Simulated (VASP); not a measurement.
# AlN in VASP: a series of runs

AlN is run at these levels: PBE; tasks: single point.

Everything below comes from runs of VASP 6.6.1. Logs are shortened: lines on timing, memory, paths and dates and some standing lists are left out, and cuts for length are marked.

## Step 1: The cell of the first run

The structure is hexagonal, space group P6_3mc (No. 186). The conventional cell has a = 3.130 Å, b = 3.130 Å, c = 5.018 Å, α = 90.00°, β = 90.00°, γ = 120.00°. Al (site symmetry 3m) has 4 N at 1.90 to 1.91 Å within 2.5 Å. Within 2.5 Å of N (site symmetry 3m) lie 4 Al at 1.90 to 1.91 Å.

## Step 2: Single point, PBE

The input, INCAR:

```
SYSTEM = AlN
ALGO = Normal
EDIFF = 1E-6
ENCUT = 600
GGA = PE
GGA_COMPAT = .FALSE.
ISIF = 2
ISMEAR = -1
LASPH = .TRUE.
LCHARG = .FALSE.
LREAL = Auto
LWAVE = .FALSE.
NBANDS = 86
NELM = 120
PREC = Accurate
SIGMA = 0.01
```

The input, KPOINTS:

```
Automatic mesh
0
Gamma
  1 1 1
  0.25 0.25 0.25
```

The input, POSCAR:

```
AlN
1.0
    6.2604124029      0.0000000578      0.0000000000
   -3.1302062515      5.4216761502      0.0000000000
    0.0000000000      0.0000000000     10.0361163407
Al N
16 16
Direct
    0.3333333334      0.1666666666      0.2496174268
    0.1666666666      0.3333333334      0.4996174268
    0.3333333334      0.1666666666      0.7496174268
    0.1666666666      0.3333333334      0.9996174268
    0.3333333334      0.6666666666      0.2496174268
    0.1666666666      0.8333333333      0.4996174268
    0.3333333334      0.6666666666      0.7496174268
    0.1666666666      0.8333333333      0.9996174268
    0.8333333333      0.1666666666      0.2496174268
    0.6666666666      0.3333333334      0.4996174268
    0.8333333333      0.1666666666      0.7496174268
    0.6666666666      0.3333333334      0.9996174268
    0.8333333333      0.6666666666      0.2496174268
    0.6666666666      0.8333333333      0.4996174268
    0.8333333333      0.6666666666      0.7496174268
    0.6666666666      0.8333333333      0.9996174268
    0.3333333334      0.1666666666      0.4403825732
    0.1666666666      0.3333333334      0.1903825732
    0.3333333334      0.1666666666      0.9403825732
    0.1666666666      0.3333333334      0.6903825732
    0.3333333334      0.6666666666      0.4403825732
    0.1666666666      0.8333333333      0.1903825732
    0.3333333334      0.6666666666      0.9403825732
    0.1666666666      0.8333333333      0.6903825732
    0.8333333333      0.1666666666      0.4403825732
    0.6666666666      0.3333333334      0.1903825732
    0.8333333333      0.1666666666      0.9403825732
    0.6666666666      0.3333333334      0.6903825732
    0.8333333333      0.6666666666      0.4403825732
    0.6666666666      0.8333333333      0.1903825732
    0.8333333333      0.6666666666      0.9403825732
    0.6666666666      0.8333333333      0.6903825732
```

Potentials or basis: VASP PAW PBE potentials, release 64 (Al, N).

On the command line:

```sh
$ cat potpaw_PBE.64/Al/POTCAR potpaw_PBE.64/N/POTCAR > POTCAR
$ mpirun -np 1 vasp_std > vasp.out
```

OUTCAR:

```text
SYSTEM = AlN
   EDIFF = 1E-6
   ENCUT = 600
   GGA = PE
   ISIF = 2
   ISMEAR = -1
   LASPH = .TRUE.
   LREAL = Auto
   NELM = 120
   PREC = Accurate

 ion  position               nearest neighbor table
   1  0.333  0.167  0.250-  26 1.90  22 1.90  18 1.90  17 1.91  10 3.09  12 3.09   6 3.09   8 3.09
                             2 3.09   4 3.09   9 3.13  13 3.13   5 3.13   5 3.13  13 3.13   9 3.13
   2  0.167  0.333  0.500-  21 1.90  25 1.90  17 1.90  20 1.91   5 3.09   7 3.09   9 3.09  11 3.09
                             1 3.09   3 3.09   6 3.13  14 3.13  10 3.13  10 3.13  14 3.13   6 3.13
   3  0.333  0.167  0.750-  28 1.90  24 1.90  20 1.90  19 1.91  10 3.09  12 3.09   6 3.09   8 3.09
                             2 3.09   4 3.09  11 3.13  15 3.13   7 3.13   7 3.13  15 3.13  11 3.13
   4  0.167  0.333  1.000-  23 1.90  27 1.90  19 1.90  18 1.91   5 3.09   7 3.09   9 3.09  11 3.09
                             1 3.09   3 3.09   8 3.13  16 3.13  12 3.13  12 3.13  16 3.13   8 3.13
   5  0.333  0.667  0.250-  30 1.90  18 1.90  22 1.90  21 1.91  14 3.09  16 3.09   2 3.09   4 3.09
                             6 3.09   8 3.09  13 3.13   9 3.13   1 3.13   1 3.13   9 3.13  13 3.13
   6  0.167  0.833  0.500-  29 1.90  17 1.90  21 1.90  24 1.91  13 3.09  15 3.09   1 3.09   3 3.09
                             5 3.09   7 3.09   2 3.13  10 3.13  14 3.13  14 3.13  10 3.13   2 3.13
   7  0.333  0.667  0.750-  32 1.90  20 1.90  24 1.90  23 1.91  14 3.09  16 3.09   2 3.09   4 3.09
                             6 3.09   8 3.09  15 3.13  11 3.13   3 3.13   3 3.13  11 3.13  15 3.13
   8  0.167  0.833  1.000-  31 1.90  19 1.90  23 1.90  22 1.91  13 3.09  15 3.09   1 3.09   3 3.09
                             5 3.09   7 3.09   4 3.13  12 3.13  16 3.13  16 3.13  12 3.13   4 3.13
   9  0.833  0.167  0.250-  18 1.90  30 1.90  26 1.90  25 1.91   2 3.09   4 3.09  14 3.09  16 3.09
[... 38 lines left out ...]
 A1 = (   6.2604124029,   0.0000000578,   0.0000000000)
 A2 = (  -3.1302062515,   5.4216761502,   0.0000000000)
 A3 = (   0.0000000000,   0.0000000000,  10.0361163407)

Analysis of symmetry for initial positions (statically):
=====================================================================
 Subroutine PRICEL returns following result:

  LATTYP: Found a hexagonal cell.
 ALAT       =     3.1302062015
 C/A-ratio  =     1.6031078617

  Lattice vectors:

 A1 = (   3.1302062015,   0.0000000289,   0.0000000000)
 A2 = (  -1.5651031261,   2.7108380756,   0.0000000000)
 A3 = (   0.0000000000,   0.0000000000,   5.0180581703)

   8 primitive cells build up your supercell.

 Routine SETGRP: Setting up the symmetry group for a
 hexagonal supercell.

 Subroutine GETGRP returns: Found 12 space group operations
 (whereof  6 operations were pure point group operations)
 out of a pool of 24 trial point group operations.

The static configuration has the point symmetry C_3v.
 The point group associated with its full space group is C_6v.

Analysis of symmetry for dynamics (positions and initial velocities):
=====================================================================
 Subroutine PRICEL returns following result:

  LATTYP: Found a hexagonal cell.
 ALAT       =     3.1302062015
 C/A-ratio  =     1.6031078617

  Lattice vectors:

 A1 = (   3.1302062015,   0.0000000289,   0.0000000000)
 A2 = (  -1.5651031261,   2.7108380756,   0.0000000000)
 A3 = (   0.0000000000,   0.0000000000,   5.0180581703)

   8 primitive cells build up your supercell.

 Routine SETGRP: Setting up the symmetry group for a
 hexagonal supercell.

 Subroutine GETGRP returns: Found 12 space group operations
 (whereof  6 operations were pure point group operations)
 out of a pool of 24 trial point group operations.

The dynamic configuration has the point symmetry C_3v.
 The point group associated with its full space group is C_6v.

 Subroutine INISYM returns: Found 12 space group operations
 (whereof  6 operations are pure point group operations),
 and found     8 'primitive' translations

----------------------------------------------------------------------------------------

                                     Primitive cell

  volume of cell :      42.5806

  direct lattice vectors                    reciprocal lattice vectors
     3.130206201  0.000000029  0.000000000     0.319467770  0.184444807  0.000000000
    -1.565103126  2.710838076  0.000000000    -0.000000003  0.368889608  0.000000000
     0.000000000  0.000000000  5.018058170     0.000000000  0.000000000  0.199280273

  length of vectors
     3.130206201  3.130206202  5.018058170     0.368889608  0.368889608  0.199280273

  position of ions in fractional coordinates (direct lattice)
     0.666666667  0.333333333  0.499234854
     0.333333333  0.666666667  0.999234854
     0.666666667  0.333333333  0.880765146
     0.333333333  0.666666667  0.380765146

  ion indices of the primitive-cell ions
   primitive index   ion index
                 1           1
                 2           2
                 3          17
                 4          18

----------------------------------------------------------------------------------------

 KPOINTS: Automatic mesh

Automatic generation of k-mesh.
 Grid dimensions read from file:
 generate k-points for:    1    1    1

 Generating k-lattice:

  Cartesian coordinates                     Fractional coordinates (reciprocal lattice)
     0.159733885  0.092222403  0.000000000     1.000000000  0.000000000  0.000000000
    -0.000000002  0.184444804  0.000000000     0.000000000  1.000000000  0.000000000
     0.000000000  0.000000000  0.099640136     0.000000000  0.000000000  1.000000000

  Length of vectors
     0.184444804  0.184444804  0.099640136

  Shift w.r.t. Gamma in fractional coordinates (k-lattice)
     0.250000000  0.250000000  0.250000000

 Subroutine IBZKPT returns following result:
 ===========================================

 Found      1 irreducible k-points:

 Following reciprocal coordinates:
            Coordinates               Weight
  0.250000  0.250000  0.250000     12.000000
   k-points           NKPTS =      1   k-points in BZ     NKDIM =      1   number of bands    NBANDS=     86
   number of dos      NEDOS =    301   number of ions     NIONS =     32
   total plane-waves  NPLWV = 200000
   dimension x,y,z NGX =    50 NGY =   50 NGZ =   80
   dimension x,y,z NGXF=   100 NGYF=  100 NGZF=  160
   ions per type =              16  16
   NGX,Y,Z   is equivalent  to a cutoff of  13.28, 13.28, 13.25 a.u.
   NGXF,Y,Z  is equivalent  to a cutoff of  26.56, 26.56, 26.50 a.u.
 SYSTEM =  AlN
   PREC   = accura    normal or accurate (medium, high low for compatibility)
   ISTART =      0    job   : 0-new  1-cont  2-samecut
   ICHARG =      2    charge: 1-file 2-atom 10-const
   ISPIN  =      1    spin polarized calculation?
   LNONCOLLINEAR =      F non collinear calculations
   LSORBIT =      F    spin-orbit coupling
   LASPH  =      T    aspherical Exc in radial PAW
   ENCUT  =  600.0 eV  44.10 Ry    6.64 a.u.  12.50 12.50 20.04*2*pi/ulx,y,z
   NELM   =    120;   NELMIN=  2; NELMDL= -5     # of ELM steps
   EDIFF  = 0.1E-05   stopping-criterion for ELM
   LREAL  =      T    real-space projection
   EDIFFG = 0.1E-04   stopping-criterion for IOM
   NSW    =      0    number of steps for IOM
   IBRION =     -1    ionic relax: 0-MD 1-quasi-New 2-CG
   NFREE  =      0    steps in history (QN), initial steepest desc. (CG)
   ISIF   =      2    stress and relaxation
   ISYM   =      2    0-nonsym 1-usesym 2-fastsym
   POTIM  = 0.5000    time-step for ionic-motion
   TEBEG  =    0.0;   TEEND  =   0.0 temperature during run
   PSTRESS=    0.0 pullay stress
   NELECT =     128.0000    total number of electrons
   NUPDOWN=      -1.0000    fix difference up-down
   EMIN   =  10.00;   EMAX   =-10.00  energy-range for DOS
   EFERMI =   0.00;   METHOD = LEGACY
   ISMEAR =    -1;   SIGMA  =   0.01  broadening in eV -4-tet -1-fermi 0-gaus
   EFERMI_NEDOS =   21; number of points for ismear=-14 and -15
   IALGO  =     38    algorithm
   IMIX   =      4    mixing-type and parameters
     AMIX     =   0.40;   BMIX     =  1.00
     AMIX_MAG =   1.60;   BMIX_MAG =  1.00
  volume/ion in A,a.u.               =      10.65        71.84
  Fermi-wavevector in a.u.,A,eV,Ry     =   1.181347  2.232422 18.988023  1.395580
  Thomas-Fermi vector in A             =   2.317622
   LORBIT       =      0    0 simple, 1 ext, 2 COOP (PROOUT), +10 PAW based schemes
   GGA     = PE    functional components
   LHFCALC =     F    Hartree Fock is set to
   AEXX    =    0.0000 exact exchange contribution
   IVDW    =     0    specifies the selected vdW correction
   LEPSILON=     F    determine dielectric tensor
   LRPA    =     F    only Hartree local field effects (RPA)
 non-spin polarized calculation
  energy-cutoff  :      600.00
  volume of cell :      340.65
 maximum number of plane-waves:     11356
 NGX is ok and might be reduce to    50
   NGX = 25   NGY = 25   NGZ = 41

 number of electron     127.9999983 magnetization

 Free energy of the ion-electron system (eV)
  ---------------------------------------------------
  ext. energy  EPLUGINS =         0.00000000
  ---------------------------------------------------
  free energy    TOTEN  =      -241.35350823 eV

  energy without entropy =     -241.35350823  energy(sigma->0) =     -241.35350823

 E-fermi :   5.8189     XC(G=0): -10.8418

 val. band max:        5.5696531859   @ k =   0.2500   0.2500   0.2500
 cond. band min:      11.3272800824   @ k =   0.2500   0.2500   0.2500
 fundamental gap:      5.7576268965
 Fermi energy:         5.8189080895

 k-point     1 :       0.2500    0.2500    0.2500
  band No.  band energies     occupation
      1      -8.5442      2.00000
      2      -8.1398      2.00000
      3      -7.9139      2.00000
      4      -7.9139      2.00000
      5      -7.5787      2.00000
      6      -7.5787      2.00000
[... 68 lines left out ...]
     75      12.9846      0.00000
     76      12.9846      0.00000
 [bands above 76 left out]

------------------------ aborting loop because EDIFF is reached ----------------------------------------

  FORCE on cell =-STRESS in cart. coord.  units (eV):
  Direction    XX          YY          ZZ          XY          YZ          ZX
  --------------------------------------------------------------------------------------
  -------------------------------------------------------------------------------------
  Total       -4.4263674     -4.4263674      3.3227286     -0.0000000      0.0000000      0.0000000
  in kB      -20.8188070    -20.8188070     15.6279942     -0.0000000      0.0000000      0.0000000
  external PRESSURE =      -8.6698732 kB  Pullay stress =       0.0000000 kB

 VOLUME and BASIS-vectors are now :
 -----------------------------------------------------------------------------
  energy-cutoff  :      600.00
  volume of cell :      340.65
      direct lattice vectors                 reciprocal lattice vectors
     6.260412403  0.000000058  0.000000000     0.159733885  0.092222403  0.000000000
    -3.130206252  5.421676150  0.000000000    -0.000000002  0.184444804  0.000000000
     0.000000000  0.000000000 10.036116341     0.000000000  0.000000000  0.099640136

 POSITION                                       TOTAL-FORCE (eV/Angst)
 -----------------------------------------------------------------------------------
      1.56510      0.90361      2.50519         0.000000     -0.000000      0.106005
     -0.00000      1.80723      5.01422        -0.000000      0.000000      0.106005
      1.56510      0.90361      7.52325         0.000000     -0.000000      0.106005
     -0.00000      1.80723     10.03228        -0.000000     -0.000000      0.106005
     -0.00000      3.61445      2.50519         0.000000     -0.000000      0.106005
     -1.56510      4.51806      5.01422        -0.000000     -0.000000      0.106005
[... 24 lines left out ...]
      3.13021      3.61445      9.43779         0.000000      0.000000     -0.106005
      1.56510      4.51806      6.92876         0.000000     -0.000000     -0.106005
 -----------------------------------------------------------------------------------
    total drift:                                0.000001      0.000003      0.050698

  FREE ENERGIE OF THE ION-ELECTRON SYSTEM (eV)
  ---------------------------------------------------
  free  energy   TOTEN  =      -241.3535082252 eV

  energy  without entropy=     -241.3535082252  energy(sigma->0) =     -241.35350823
```

Run time: 1.9 min. Hardware: 1 thread of Intel Xeon Platinum 8175M at 2.50GHz (Skylake/Cascade Lake), shared host; peak memory 0.43 GiB.

Results:

```yaml
Free_energy: -241.3535 eV
Pressure: -0.9 GPa
Largest_force: 0.106 eV/Å
Band_gap_on_the_k_mesh: 5.76 eV
```

Forces on the atoms (eV/Å):
```
Al   0.000  0.000  0.106
Al   0.000  0.000  0.106
Al   0.000  0.000  0.106
Al   0.000  0.000  0.106
Al   0.000  0.000  0.106
Al   0.000  0.000  0.106
Al   0.000  0.000  0.106
Al   0.000  0.000  0.106
Al   0.000  0.000  0.106
Al   0.000  0.000  0.106
Al   0.000  0.000  0.106
Al   0.000  0.000  0.106
Al   0.000  0.000  0.106
Al   0.000  0.000  0.106
Al   0.000  0.000  0.106
Al   0.000  0.000  0.106
N    0.000  0.000 -0.106
N    0.000  0.000 -0.106
N    0.000  0.000 -0.106
N    0.000  0.000 -0.106
N    0.000  0.000 -0.106
N    0.000  0.000 -0.106
N    0.000  0.000 -0.106
N    0.000  0.000 -0.106
N    0.000  0.000 -0.106
N    0.000  0.000 -0.106
N    0.000  0.000 -0.106
N    0.000  0.000 -0.106
N    0.000  0.000 -0.106
N    0.000  0.000 -0.106
N    0.000  0.000 -0.106
N    0.000  0.000 -0.106
```

Levels at points of the mesh, in eV from the valence-band top:
```csv
k point,band 62,band 63,band 64,band 65,band 66,band 67
"(0.25, 0.25, 0.25)",-0.37,-0.27,0.00,5.76,6.31,6.48
```

Caveat: the k points lie up to 1.16 Å⁻¹ apart; a shifted mesh leaves out Γ, where band edges can lie. A k mesh can miss the band edges.

[end of part 1 of 3]
